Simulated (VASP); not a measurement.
# Cs2AgSbBr6 (Fm-3m) in VASP: a series of runs, part 2 of 2

VASP 6.6.1. Earlier steps stand in the parts before.

## (3) Single point, r2SCAN (36.59 Å³/atom)

This run uses another cell than the first one, of 36.59 Å³/atom.

POSCAR reads:

```
Cs2AgSbBr6
1.0
    0.0000000000      5.6766805569      5.6766805569
    5.6766805569      0.0000000000      5.6766805569
    5.6766805569      5.6766805569      0.0000000000
Cs Ag Sb Br
2 1 1 6
Direct
    0.7500000000      0.7500000000      0.7500000000
    0.2500000000      0.2500000000      0.2500000000
    0.5000000000      0.5000000000      0.5000000000
    0.0000000000      0.0000000000      0.0000000000
    0.7514821295      0.2485178705      0.2485178705
    0.2485178705      0.2485178705      0.7514821295
    0.2485178705      0.7514821295      0.7514821295
    0.2485178705      0.7514821295      0.2485178705
    0.7514821295      0.2485178705      0.7514821295
    0.7514821295      0.7514821295      0.2485178705
```

INCAR.step1 reads:

```
SYSTEM = Cs2AgSbBr6
PREC = Accurate
ENCUT = 520
ISMEAR = 0
SIGMA = 0.02
LREAL = .False.
LASPH = .True.
NELM = 100
NBANDS = 49
GGA = PE
ALGO = Normal
EDIFF = 1E-4
LWAVE = .True.
LCHARG = .False.
```

INCAR.step2 reads:

```
SYSTEM = Cs2AgSbBr6
PREC = Accurate
ENCUT = 520
EDIFF = 1E-7
ISMEAR = 0
SIGMA = 0.02
LREAL = .False.
LASPH = .True.
NELM = 100
ALGO = Normal
ISIF = 2
LWAVE = .False.
LCHARG = .True.
METAGGA = R2SCAN
LMIXTAU = .True.
LELF = .True.
LVHAR = .True.
NBANDS = 49
ISTART = 1
```

KPOINTS reads:

```
Automatic mesh
0
Gamma
  4 4 4
  0 0 0
```

Potentials or basis: VASP PAW PBE potentials, release 64 (Cs_sv, Ag, Sb, Br).

Command:

```bash
$ cat potpaw_PBE.64/Cs_sv/POTCAR potpaw_PBE.64/Ag/POTCAR potpaw_PBE.64/Sb/POTCAR potpaw_PBE.64/Br/POTCAR > POTCAR
$ cp INCAR.step1 INCAR
$ mpirun -np 1 vasp_std > vasp.out
$ cp INCAR.step2 INCAR
$ mpirun -np 1 vasp_std > vasp.out
```

OUTCAR:

```text
SYSTEM = Cs2AgSbBr6
   PREC = Accurate
   ENCUT = 520
   EDIFF = 1E-7
   ISMEAR = 0
   LREAL = .False.
   LASPH = .True.
   NELM = 100
   ISIF = 2
   METAGGA = R2SCAN
   ISTART = 1

 ion  position               nearest neighbor table
   1  0.750  0.750  0.750-
   2  0.250  0.250  0.250-
   3  0.500  0.500  0.500-   5 2.86   6 2.86   7 2.86   8 2.86   9 2.86  10 2.86
   4  0.000  0.000  0.000-   5 2.82   6 2.82   7 2.82   8 2.82   9 2.82  10 2.82
   5  0.751  0.249  0.249-   4 2.82   3 2.86
   6  0.249  0.249  0.751-   4 2.82   3 2.86
   7  0.249  0.751  0.751-   4 2.82   3 2.86
   8  0.249  0.751  0.249-   4 2.82   3 2.86
   9  0.751  0.249  0.751-   4 2.82   3 2.86
  10  0.751  0.751  0.249-   4 2.82   3 2.86

  LATTYP: Found a face centered cubic cell.
 ALAT       =    11.3533611138

  Lattice vectors:

 A1 = (   0.0000000000,   5.6766805569,   5.6766805569)
 A2 = (   5.6766805569,   0.0000000000,   5.6766805569)
 A3 = (   5.6766805569,   5.6766805569,   0.0000000000)

Analysis of symmetry for initial positions (statically):
=====================================================================
 Subroutine PRICEL returns:
 Original cell was already a primitive cell.

 Routine SETGRP: Setting up the symmetry group for a
 face centered cubic supercell.

 Subroutine GETGRP returns: Found 48 space group operations
 (whereof 48 operations were pure point group operations)
 out of a pool of 48 trial point group operations.

The static configuration has the point symmetry O_h .

Analysis of symmetry for dynamics (positions and initial velocities):
=====================================================================
 Subroutine PRICEL returns:
 Original cell was already a primitive cell.

 Routine SETGRP: Setting up the symmetry group for a
[... 128 lines left out ...]
  Thomas-Fermi vector in A             =   2.099623
   LORBIT       =      0    0 simple, 1 ext, 2 COOP (PROOUT), +10 PAW based schemes
   METAGGA = R2SCAN    functional components
   LHFCALC =     F    Hartree Fock is set to
   AEXX    =    0.0000 exact exchange contribution
   IVDW    =     0    specifies the selected vdW correction
   LEPSILON=     F    determine dielectric tensor
   LRPA    =     F    only Hartree local field effects (RPA)
 non-spin polarized calculation
 Gauss-broadening in eV      SIGMA  =   0.02
  energy-cutoff  :      520.00
  volume of cell :      365.86
 maximum number of plane-waves:      9912
   NGX = 29   NGY = 29   NGZ = 29

 number of electron      76.0000004 magnetization

 Free energy of the ion-electron system (eV)
  ---------------------------------------------------
  ext. energy  EPLUGINS =         0.00000000
  ---------------------------------------------------
  free energy    TOTEN  =      -189.10326755 eV

  energy without entropy =     -189.10326755  energy(sigma->0) =     -189.10326755

 E-fermi :   1.1236     XC(G=0):  -8.3655

 val. band max:        0.9795115273   @ k =   0.5000   0.5000   0.0000
 cond. band min:       2.1565409735   @ k =   0.5000   0.0000   0.0000
 fundamental gap:      1.1770294462
 Fermi energy:         1.1236389425

 k-point     1 :       0.0000    0.0000    0.0000
  band No.  band energies     occupation
      1     -20.5713      2.00000
      2     -20.5656      2.00000
      3     -14.3715      2.00000
      4     -13.8701      2.00000
      5     -13.8701      2.00000
      6     -13.8701      2.00000
[... 405 lines left out ...]
     48       7.3888      0.00000
     49       7.6972      0.00000

------------------------ aborting loop because EDIFF is reached ----------------------------------------

  FORCE on cell =-STRESS in cart. coord.  units (eV):
  Direction    XX          YY          ZZ          XY          YZ          ZX
  --------------------------------------------------------------------------------------
  -------------------------------------------------------------------------------------
  Total       -1.6777759     -1.6777759     -1.6777759      0.0000000      0.0000000     -0.0000000
  in kB       -7.3473574     -7.3473574     -7.3473574      0.0000000      0.0000000     -0.0000000
  external PRESSURE =      -7.3473574 kB  Pullay stress =       0.0000000 kB

 VOLUME and BASIS-vectors are now :
 -----------------------------------------------------------------------------
  energy-cutoff  :      520.00
  volume of cell :      365.86
      direct lattice vectors                 reciprocal lattice vectors
     0.000000000  5.676680557  5.676680557    -0.088079644  0.088079644  0.088079644
     5.676680557  0.000000000  5.676680557     0.088079644 -0.088079644  0.088079644
     5.676680557  5.676680557  0.000000000     0.088079644  0.088079644 -0.088079644

 POSITION                                       TOTAL-FORCE (eV/Angst)
 -----------------------------------------------------------------------------------
      8.51502      8.51502      8.51502        -0.000000     -0.000000      0.000000
      2.83834      2.83834      2.83834         0.000000      0.000000      0.000000
      5.67668      5.67668      5.67668        -0.000000      0.000000      0.000000
      0.00000      0.00000      0.00000        -0.000000      0.000000      0.000000
      2.82151      5.67668      5.67668        -0.008247      0.000000      0.000000
      5.67668      5.67668      2.82151        -0.000000      0.000000     -0.008247
      8.53185      5.67668      5.67668         0.008247      0.000000      0.000000
      5.67668      2.82151      5.67668        -0.000000     -0.008247      0.000000
      5.67668      8.53185      5.67668        -0.000000      0.008247      0.000000
      5.67668      5.67668      8.53185        -0.000000      0.000000      0.008247
 -----------------------------------------------------------------------------------
    total drift:                               -0.000000     -0.000000      0.000000

  FREE ENERGIE OF THE ION-ELECTRON SYSTEM (eV)
  ---------------------------------------------------
  free  energy   TOTEN  =      -189.1032675531 eV

  energy  without entropy=     -189.1032675531  energy(sigma->0) =     -189.10326755
```

Wall time 7.7 min (1 thread of Intel Xeon 6975P-C (Granite Rapids), shared host); peak memory 0.64 GiB.

Results:

```yaml
Free_energy: -189.1033 eV
Pressure: -0.7 GPa
Largest_force: 0.008 eV/Å
Band_gap_on_the_k_mesh: 1.18 eV (least direct gap 2.32 eV)
```

Forces in eV/Å, atoms in the order of the input:
```
Cs   0.000  0.000  0.000
Cs   0.000  0.000  0.000
Ag   0.000  0.000  0.000
Sb   0.000  0.000  0.000
Br  -0.008  0.000  0.000
Br   0.000  0.000 -0.008
Br   0.008  0.000  0.000
Br   0.000 -0.008  0.000
Br   0.000  0.008  0.000
Br   0.000  0.000  0.008
```

Levels at points of the mesh, in eV from the valence-band top:
```csv
k point,band 34,band 35,band 36,band 37,band 38,band 39,band 40,band 41,band 42,band 43
"(0.00, 0.00, 0.00)",-1.47,-1.47,-1.47,-1.07,-1.07,2.22,2.22,2.22,4.01,4.83
"(0.50, 0.00, 0.00)",-1.77,-1.75,-1.54,-1.54,-1.18,1.18,3.41,3.41,5.31,5.49
"(0.50, 0.50, 0.00)",-1.79,-1.79,-1.49,-1.08,0.00,2.62,2.62,2.92,4.37,5.59
```

Caveat: the PAW data sets were made with another functional, which shifts forces and pressure a little; spin-orbit coupling is left out, which moves the levels of the heavy elements. A k mesh can miss the band edges.

## (4) Single point, r2SCAN (37.65 Å³/atom)

This run uses another cell than the first one, of 37.65 Å³/atom.

POSCAR reads:

```
Cs2AgSbBr6
1.0
    0.0000000000      5.7312673725      5.7312673725
    5.7312673725      0.0000000000      5.7312673725
    5.7312673725      5.7312673725      0.0000000000
Cs Ag Sb Br
2 1 1 6
Direct
    0.7500000000      0.7500000000      0.7500000000
    0.2500000000      0.2500000000      0.2500000000
    0.5000000000      0.5000000000      0.5000000000
    0.0000000000      0.0000000000      0.0000000000
    0.7524218591      0.2475781409      0.2475781409
    0.2475781409      0.2475781409      0.7524218591
    0.2475781409      0.7524218591      0.7524218591
    0.2475781409      0.7524218591      0.2475781409
    0.7524218591      0.2475781409      0.7524218591
    0.7524218591      0.7524218591      0.2475781409
```

INCAR.step1 reads:

```
  ALGO = Normal
  EDIFF = 1E-4
  ENCUT = 520
  GGA = PE
  ISMEAR = 0
  LASPH = True
  LCHARG = False
  LREAL = False
  LWAVE = True
  NBANDS = 49
  NELM = 80
  PREC = Accurate
  SIGMA = 0.02
```

INCAR.step2 reads:

```
  ALGO = Normal
  EDIFF = 1E-6
  ENCUT = 520
  ISIF = 2
  ISMEAR = 0
  ISTART = 1
  LASPH = True
  LCHARG = False
  LMIXTAU = True
  LREAL = False
  LWAVE = False
  METAGGA = R2SCAN
  NBANDS = 49
  NELM = 80
  PREC = Accurate
  SIGMA = 0.02
```

KPOINTS reads:

```
k-points
0
Gamma
  4 4 4
```

Command:

```bash
$ cat potpaw_PBE.64/Cs_sv/POTCAR potpaw_PBE.64/Ag/POTCAR potpaw_PBE.64/Sb/POTCAR potpaw_PBE.64/Br/POTCAR > POTCAR
$ cp INCAR.step1 INCAR
$ mpirun -np 1 vasp_std > vasp.out
$ cp INCAR.step2 INCAR
$ mpirun -np 1 vasp_std > vasp.out
```

Run time: 5.7 min. Hardware: 1 thread of Intel Xeon 6975P-C (Granite Rapids), shared host; peak memory 0.62 GiB.

It converged, with:

| Property | Result |
| --- | --- |
| Free energy | -189.0368 eV |
| Pressure | -1.3 GPa |
| Largest force | 0.016 eV/Å |
| Band gap on the k mesh | 1.24 eV (least direct gap 2.33 eV) |

Forces on the atoms (eV/Å):
```
Cs   0.000  0.000  0.000
Cs   0.000  0.000  0.000
Ag   0.000  0.000  0.000
Sb   0.000  0.000  0.000
Br  -0.016  0.000  0.000
Br   0.000  0.000 -0.016
Br   0.016  0.000  0.000
Br   0.000 -0.016  0.000
Br   0.000  0.016  0.000
Br   0.000  0.000  0.016
```

Levels at points of the mesh, in eV from the valence-band top:
| k point | band 35 | band 36 | band 37 | band 38 | band 39 | band 40 | band 41 | band 42 |
| --- | --- | --- | --- | --- | --- | --- | --- | --- |
| (0.00, 0.00, 0.00) | -1.35 | -1.35 | -1.03 | -1.03 | 2.29 | 2.29 | 2.29 | 4.04 |
| (0.50, 0.00, 0.00) | -1.61 | -1.45 | -1.45 | -1.09 | 1.24 | 3.41 | 3.41 | 5.36 |
| (0.50, 0.50, 0.00) | -1.67 | -1.37 | -1.04 | 0.00 | 2.66 | 2.66 | 2.95 | 4.28 |

Caveat: the PAW data sets were made with another functional, which shifts forces and pressure a little; spin-orbit coupling is left out, which moves the levels of the heavy elements. A k mesh can miss the band edges.

## (5) Summary

| cell | gap on the mesh (eV) | pressure (GPa) | largest force (eV/Å) |
| --- | --- | --- | --- |
| a = 7.949 Å, angles 60.0°, 10 atoms, atomic positions A | 1.11 | -0.1 | 0.01 |
| a = 8.028 Å, angles 60.0°, 10 atoms, atomic positions B | 1.18 | -0.7 | 0.01 |
| a = 8.105 Å, angles 60.0°, 10 atoms, atomic positions C | 1.24 | -1.3 | 0.02 |

Alike in all rows: task single point; level r2SCAN; potentials or basis VASP PAW PBE potentials, release 64 (Cs_sv, Ag, Sb, Br); no spin polarisation; k mesh 4 × 4 × 4; cutoff (eV) 520; smearing gaussian 0.02 eV.

Caveats: the PAW data sets were made with another functional, which shifts forces and pressure a little; spin-orbit coupling is left out, which moves the levels of the heavy elements.

Total energies depend on the potentials used, so only differences within one code and one set of settings carry meaning.
